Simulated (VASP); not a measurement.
# MnPt3 (Pm-3m) in VASP: single point with r2SCAN

Aim: the single point of MnPt3 with r2SCAN.

All numbers are computed with VASP 6.6.1; they aren't measurements. Logs are shortened: lines on timing, memory, paths and dates and some standing lists are left out, and cuts for length are marked.

## Step 1: The cell of the first run

Symmetry: Pm-3m, No. 221, cubic system. Conventional cell: a = 3.900 Å, b = 3.900 Å, c = 3.900 Å, α = 90.00°, β = 90.00°, γ = 90.00°. Within 3.6 Å of Mn (site symmetry m-3m) lie 12 Pt at 2.76 Å. Pt (site symmetry 4/mmm) has 4 Mn at 2.76 Å and 8 Pt at 2.76 Å within 3.6 Å.

## Step 2: Single point, r2SCAN, collinear spin, antiferromagnetic start

Input file POSCAR:

```
MnPt3
1.0
    0.0000000000      3.9000000000      3.9000000000
    3.9000000000      0.0000000000      3.9000000000
    3.9000000000      3.9000000000      0.0000000000
Mn Pt
2 6
Direct
    0.0000000000      0.0000000000      0.0000000000
    0.5000000000      0.5000000000      0.5000000000
    0.5000000000      0.0000000000      0.0000000000
    0.0000000000      0.5000000000      0.0000000000
    0.0000000000      0.0000000000      0.5000000000
    1.0000000000      0.5000000000      0.5000000000
    0.5000000000      1.0000000000      0.5000000000
    0.5000000000      0.5000000000      1.0000000000
```

Input file INCAR.step1:

```
PREC     = Accurate       # precision mode
ENCUT    = 550            # plane-wave cutoff, eV
ISMEAR   = 0              # smearing method
SIGMA    = 0.1            # smearing width, eV
LREAL    = F              # projectors in reciprocal space
LASPH    = T              # aspherical terms in the spheres
NELM     = 200            # most SCF steps
ISPIN    = 2              # spin polarisation
MAGMOM   = 3.5 -3.5 0 0 0 0 0 0 # initial moments
LMAXMIX  = 4              # l up to which the mixer works
NBANDS   = 57             # bands
GGA      = PE             # functional
ALGO     = Normal         # electronic algorithm
EDIFF    = 1E-5           # SCF threshold, eV
LWAVE    = T              # write WAVECAR
LCHARG   = F              # write CHGCAR
GGA_COMPAT= F
```

Input file INCAR.step2:

```
PREC     = Accurate       # precision mode
ENCUT    = 550            # plane-wave cutoff, eV
EDIFF    = 1E-6           # SCF threshold, eV
ISMEAR   = 0              # smearing method
SIGMA    = 0.1            # smearing width, eV
LREAL    = F              # projectors in reciprocal space
LASPH    = T              # aspherical terms in the spheres
NELM     = 200            # most SCF steps
ALGO     = Normal         # electronic algorithm
ISIF     = 2              # what is computed and relaxed
LWAVE    = F              # write WAVECAR
LCHARG   = F              # write CHGCAR
ISPIN    = 2              # spin polarisation
MAGMOM   = 3.5 -3.5 0 0 0 0 0 0 # initial moments
LORBIT   = 11             # projections on sites
LMAXMIX  = 4              # l up to which the mixer works
METAGGA  = R2SCAN         # meta-GGA
LMIXTAU  = T            
NBANDS   = 57             # bands
ISTART   = 1            
GGA_COMPAT= F
```

Input file KPOINTS:

```
regular mesh
0
Gamma
  4 4 4
```

Potentials or basis: VASP PAW PBE potentials, release 64 (Mn_pv, Pt).

Run with:

```console
cat potpaw_PBE.64/Mn_pv/POTCAR potpaw_PBE.64/Pt/POTCAR > POTCAR
cp INCAR.step1 INCAR
mpirun -np 1 vasp_std > vasp.out
cp INCAR.step2 INCAR
mpirun -np 1 vasp_std > vasp.out
```

OUTCAR:

```text
PREC = Accurate
   ENCUT = 550
   EDIFF = 1E-6
   ISMEAR = 0
   LREAL = F
   LASPH = T
   NELM = 200
   ISIF = 2
   ISPIN = 2
   LORBIT = 11
   METAGGA = R2SCAN
   ISTART = 1

 ion  position               nearest neighbor table
   1  0.000  0.000  0.000-   3 2.76   4 2.76   5 2.76   5 2.76   6 2.76   7 2.76   4 2.76   6 2.76
                             8 2.76   3 2.76   7 2.76   8 2.76
   2  0.500  0.500  0.500-   6 2.76   7 2.76   8 2.76   3 2.76   4 2.76   8 2.76   3 2.76   5 2.76
                             7 2.76   4 2.76   5 2.76   6 2.76
   3  0.500  0.000  0.000-   1 2.76   7 2.76   8 2.76   2 2.76   5 2.76   7 2.76   2 2.76   4 2.76
                             8 2.76   1 2.76   4 2.76   5 2.76
   4  0.000  0.500  0.000-   1 2.76   6 2.76   8 2.76   2 2.76   5 2.76   6 2.76   1 2.76   3 2.76
                             5 2.76   2 2.76   3 2.76   8 2.76
   5  0.000  0.000  0.500-   1 2.76   6 2.76   7 2.76   1 2.76   3 2.76   4 2.76   2 2.76   4 2.76
                             6 2.76   2 2.76   3 2.76   7 2.76
   6  0.000  0.500  0.500-   2 2.76   4 2.76   5 2.76   1 2.76   4 2.76   8 2.76   1 2.76   5 2.76
                             7 2.76   2 2.76   7 2.76   8 2.76
   7  0.500  0.000  0.500-   2 2.76   3 2.76   5 2.76   1 2.76   3 2.76   8 2.76   2 2.76   6 2.76
                             8 2.76   1 2.76   5 2.76   6 2.76
   8  0.500  0.500  0.000-   2 2.76   3 2.76   4 2.76   2 2.76   6 2.76   7 2.76   1 2.76   3 2.76
                             7 2.76   1 2.76   4 2.76   6 2.76

  LATTYP: Found a face centered cubic cell.
 ALAT       =     7.8000000000

  Lattice vectors:

 A1 = (   0.0000000000,   3.9000000000,   3.9000000000)
 A2 = (   3.9000000000,   0.0000000000,   3.9000000000)
 A3 = (   3.9000000000,   3.9000000000,   0.0000000000)

Analysis of symmetry for initial positions (statically):
=====================================================================
 Subroutine PRICEL returns following result:

  LATTYP: Found a simple cubic cell.
 ALAT       =     3.9000000000
[... 12 lines left out ...]
 Subroutine GETGRP returns: Found 48 space group operations
 (whereof 48 operations were pure point group operations)
 out of a pool of 48 trial point group operations.

The static configuration has the point symmetry O_h .

Analysis of symmetry for dynamics (positions and initial velocities):
=====================================================================
 Subroutine PRICEL returns following result:

  LATTYP: Found a simple cubic cell.
 ALAT       =     3.9000000000
[... 12 lines left out ...]
 Subroutine GETGRP returns: Found 48 space group operations
 (whereof 48 operations were pure point group operations)
 out of a pool of 48 trial point group operations.

The dynamic configuration has the point symmetry O_h .

Analysis of structural, dynamic, and magnetic symmetry:
=====================================================================
[... 160 lines left out ...]
 cond. band min:      10.4705421672   @ k =   0.0000   0.0000   0.0000
 fundamental gap:      0.1987985607
 Fermi energy:        10.3639299943

 spin component 1

 k-point     1 :       0.0000    0.0000    0.0000
  band No.  band energies     occupation
      1     -42.2107      1.00000
      2     -42.2107      1.00000
      3     -42.2107      1.00000
      4     -36.4703      1.00000
      5     -36.4703      1.00000
      6     -36.4703      1.00000
[... 453 lines left out ...]
     54      15.5069      0.00000
     55      19.8187      0.00000
 Fermi energy:        10.3639299943

 spin component 2

 k-point     1 :       0.0000    0.0000    0.0000
  band No.  band energies     occupation
      1     -42.2107      1.00000
      2     -42.2107      1.00000
      3     -42.2107      1.00000
      4     -36.4703      1.00000
      5     -36.4703      1.00000
      6     -36.4703      1.00000
[... 453 lines left out ...]
     54      15.5069      0.00000
     55      19.8187      0.00000
 [bands above 55 left out]

------------------------ aborting loop because EDIFF is reached ----------------------------------------

  FORCE on cell =-STRESS in cart. coord.  units (eV):
  Direction    XX          YY          ZZ          XY          YZ          ZX
  --------------------------------------------------------------------------------------
  -------------------------------------------------------------------------------------
  Total        2.7764617      2.7764617      2.7764617      0.0000000     -0.0000000      0.0000000
  in kB       37.4954401     37.4954401     37.4954401      0.0000000     -0.0000000      0.0000000
  external PRESSURE =      37.4954401 kB  Pullay stress =       0.0000000 kB

 VOLUME and BASIS-vectors are now :
 -----------------------------------------------------------------------------
  energy-cutoff  :      550.00
  volume of cell :      118.64
      direct lattice vectors                 reciprocal lattice vectors
     0.000000000  3.900000000  3.900000000    -0.128205128  0.128205128  0.128205128
     3.900000000  0.000000000  3.900000000     0.128205128 -0.128205128  0.128205128
     3.900000000  3.900000000  0.000000000     0.128205128  0.128205128 -0.128205128

 POSITION                                       TOTAL-FORCE (eV/Angst)
 -----------------------------------------------------------------------------------
      0.00000      0.00000      0.00000         0.000000     -0.000000      0.000000
      3.90000      3.90000      3.90000        -0.000000     -0.000000     -0.000000
      0.00000      1.95000      1.95000         0.000000     -0.000000     -0.000000
      1.95000      0.00000      1.95000        -0.000000      0.000000      0.000000
      1.95000      1.95000      0.00000         0.000000      0.000000     -0.000000
      3.90000      1.95000      1.95000        -0.000000      0.000000      0.000000
      1.95000      3.90000      1.95000        -0.000000      0.000000      0.000000
      1.95000      1.95000      3.90000         0.000000      0.000000     -0.000000
 -----------------------------------------------------------------------------------
    total drift:                               -0.000000     -0.000000      0.000000

  FREE ENERGIE OF THE ION-ELECTRON SYSTEM (eV)
  ---------------------------------------------------
  free  energy   TOTEN  =      -342.6389319126 eV

  energy  without entropy=     -342.6260545862  energy(sigma->0) =     -342.63249325

 total charge

# of ion       s       p       d       tot
------------------------------------------
    1        0.303   6.246   4.910  11.459
    2        0.303   6.246   4.910  11.459
    3        0.683   0.609   8.085   9.377
    4        0.683   0.609   8.085   9.377
    5        0.683   0.609   8.085   9.377
    6        0.683   0.609   8.085   9.377
    7        0.683   0.609   8.085   9.377
    8        0.683   0.609   8.085   9.377
--------------------------------------------------
tot          4.704  16.146  58.331  79.180

 magnetization (x)

# of ion       s       p       d       tot
------------------------------------------
    1        0.030   0.047   4.045   4.122
    2       -0.030  -0.047  -4.045  -4.122
    3        0.000   0.000   0.000   0.000
    4        0.000   0.000   0.000   0.000
    5        0.000   0.000   0.000   0.000
    6        0.000   0.000   0.000   0.000
    7        0.000   0.000   0.000   0.000
    8        0.000   0.000   0.000   0.000
--------------------------------------------------
tot          0.000   0.000   0.000   0.000
```

OUTCAR.step1:

```text
PREC = Accurate
   ENCUT = 550
   ISMEAR = 0
   LREAL = F
[... 1206 lines left out ...]
      1.95000      1.95000      0.00000        -0.000000     -0.000000      0.000000
      3.90000      1.95000      1.95000        -0.000000     -0.000000      0.000000
      1.95000      3.90000      1.95000         0.000000      0.000000      0.000000
      1.95000      1.95000      3.90000         0.000000      0.000000     -0.000000
 -----------------------------------------------------------------------------------
    total drift:                               -0.000000     -0.000000      0.000000

  FREE ENERGIE OF THE ION-ELECTRON SYSTEM (eV)
  ---------------------------------------------------
  free  energy   TOTEN  =       -57.1926491404 eV

  energy  without entropy=      -57.1682657332  energy(sigma->0) =      -57.18045744
```

OSZICAR.step1:

```text
N       E                     dE             d eps       ncg     rms          rms(c)
DAV:   1     0.862714630476E+03    0.86271E+03   -0.45349E+04  1904   0.170E+03
DAV:   2    -0.145865959681E+01   -0.86417E+03   -0.81783E+03  1880   0.445E+02
DAV:   3    -0.603973385933E+02   -0.58939E+02   -0.53603E+02  2016   0.117E+02
DAV:   4    -0.619391220682E+02   -0.15418E+01   -0.15306E+01  1988   0.193E+01
DAV:   5    -0.619628859553E+02   -0.23764E-01   -0.23747E-01  2065   0.252E+00    0.342E+01
DAV:   6    -0.738510214705E+02   -0.11888E+02   -0.77769E+01  1854   0.605E+01    0.598E+01
DAV:   7    -0.571033544384E+02    0.16748E+02   -0.46801E+01  2037   0.789E+01    0.189E+01
DAV:   8    -0.568954880952E+02    0.20787E+00   -0.47049E+00  1923   0.122E+01    0.799E+00
DAV:   9    -0.571699573554E+02   -0.27447E+00   -0.42060E-01  2262   0.501E+00    0.410E+00
DAV:  10    -0.571960613359E+02   -0.26104E-01   -0.95526E-02  1971   0.204E+00    0.160E+00
DAV:  11    -0.571905983751E+02    0.54630E-02   -0.22341E-02  2206   0.118E+00    0.623E-01
DAV:  12    -0.571927962554E+02   -0.21979E-02   -0.58620E-03  1956   0.420E-01    0.364E-01
DAV:  13    -0.571926723442E+02    0.12391E-03   -0.53496E-04  1960   0.158E-01    0.141E-01
DAV:  14    -0.571926646879E+02    0.76563E-05   -0.10218E-04  2032   0.598E-02    0.454E-02
DAV:  15    -0.571926517121E+02    0.12976E-04   -0.23327E-05  1551   0.349E-02    0.178E-02
DAV:  16    -0.571926491404E+02    0.25717E-05   -0.81221E-06  1047   0.288E-02
   1 F= -.57192649E+02 E0= -.57180457E+02  d E =-.243834E-01  mag=     0.0000
```

Wall time 7.7 min (1 thread of Oxide Virtual Turin-like, shared host); peak memory 0.35 GiB.

Results:

```
Free energy                                           : -342.6389 eV
Pressure                                              : 3.7 GPa
Band gap on the k mesh                                : zero (filled and empty bands overlap)
Net moment                                            : 0.00 μB per cell
Site moments                                          : Mn +4.12, -4.12; Pt +0.00 μB
Valence electrons inside the program's atomic spheres : Mn 11.46; Pt 9.38
```

Levels at points of the mesh, in eV from the Fermi level:
Spin up:
```
           k point  band 40  band 41  band 42  band 43  band 44  band 45  band 46  band 47
(0.00, 0.00, 0.00)     0.11     0.18     0.18     0.18     0.68     0.68     0.68     1.88
(0.50, 0.00, 0.00)    -0.76    -0.76    -0.11     0.30     0.34     1.93     1.93     2.27
(0.50, 0.50, 0.00)    -1.70    -1.66    -0.84    -0.30     0.11     0.69     1.67     1.67
```
Spin down:
```csv
k point,band 41,band 42,band 43,band 44,band 45,band 46
"(0.00, 0.00, 0.00)",0.18,0.18,0.18,0.68,0.68,0.68
"(0.50, 0.00, 0.00)",-0.76,-0.11,0.30,0.34,1.93,1.93
"(0.50, 0.50, 0.00)",-1.66,-0.84,-0.30,0.11,0.69,1.67
```

Caveat: the cell stands under pressure; the antiferromagnetic order is the one typed at the start, and another may lie lower; the PAW data sets were made with another functional, which shifts forces and pressure a little; spin-orbit coupling is left out, which moves the levels of the heavy elements.

The gap in the log of VASP goes by the Fermi energy; the results here count the filled bands.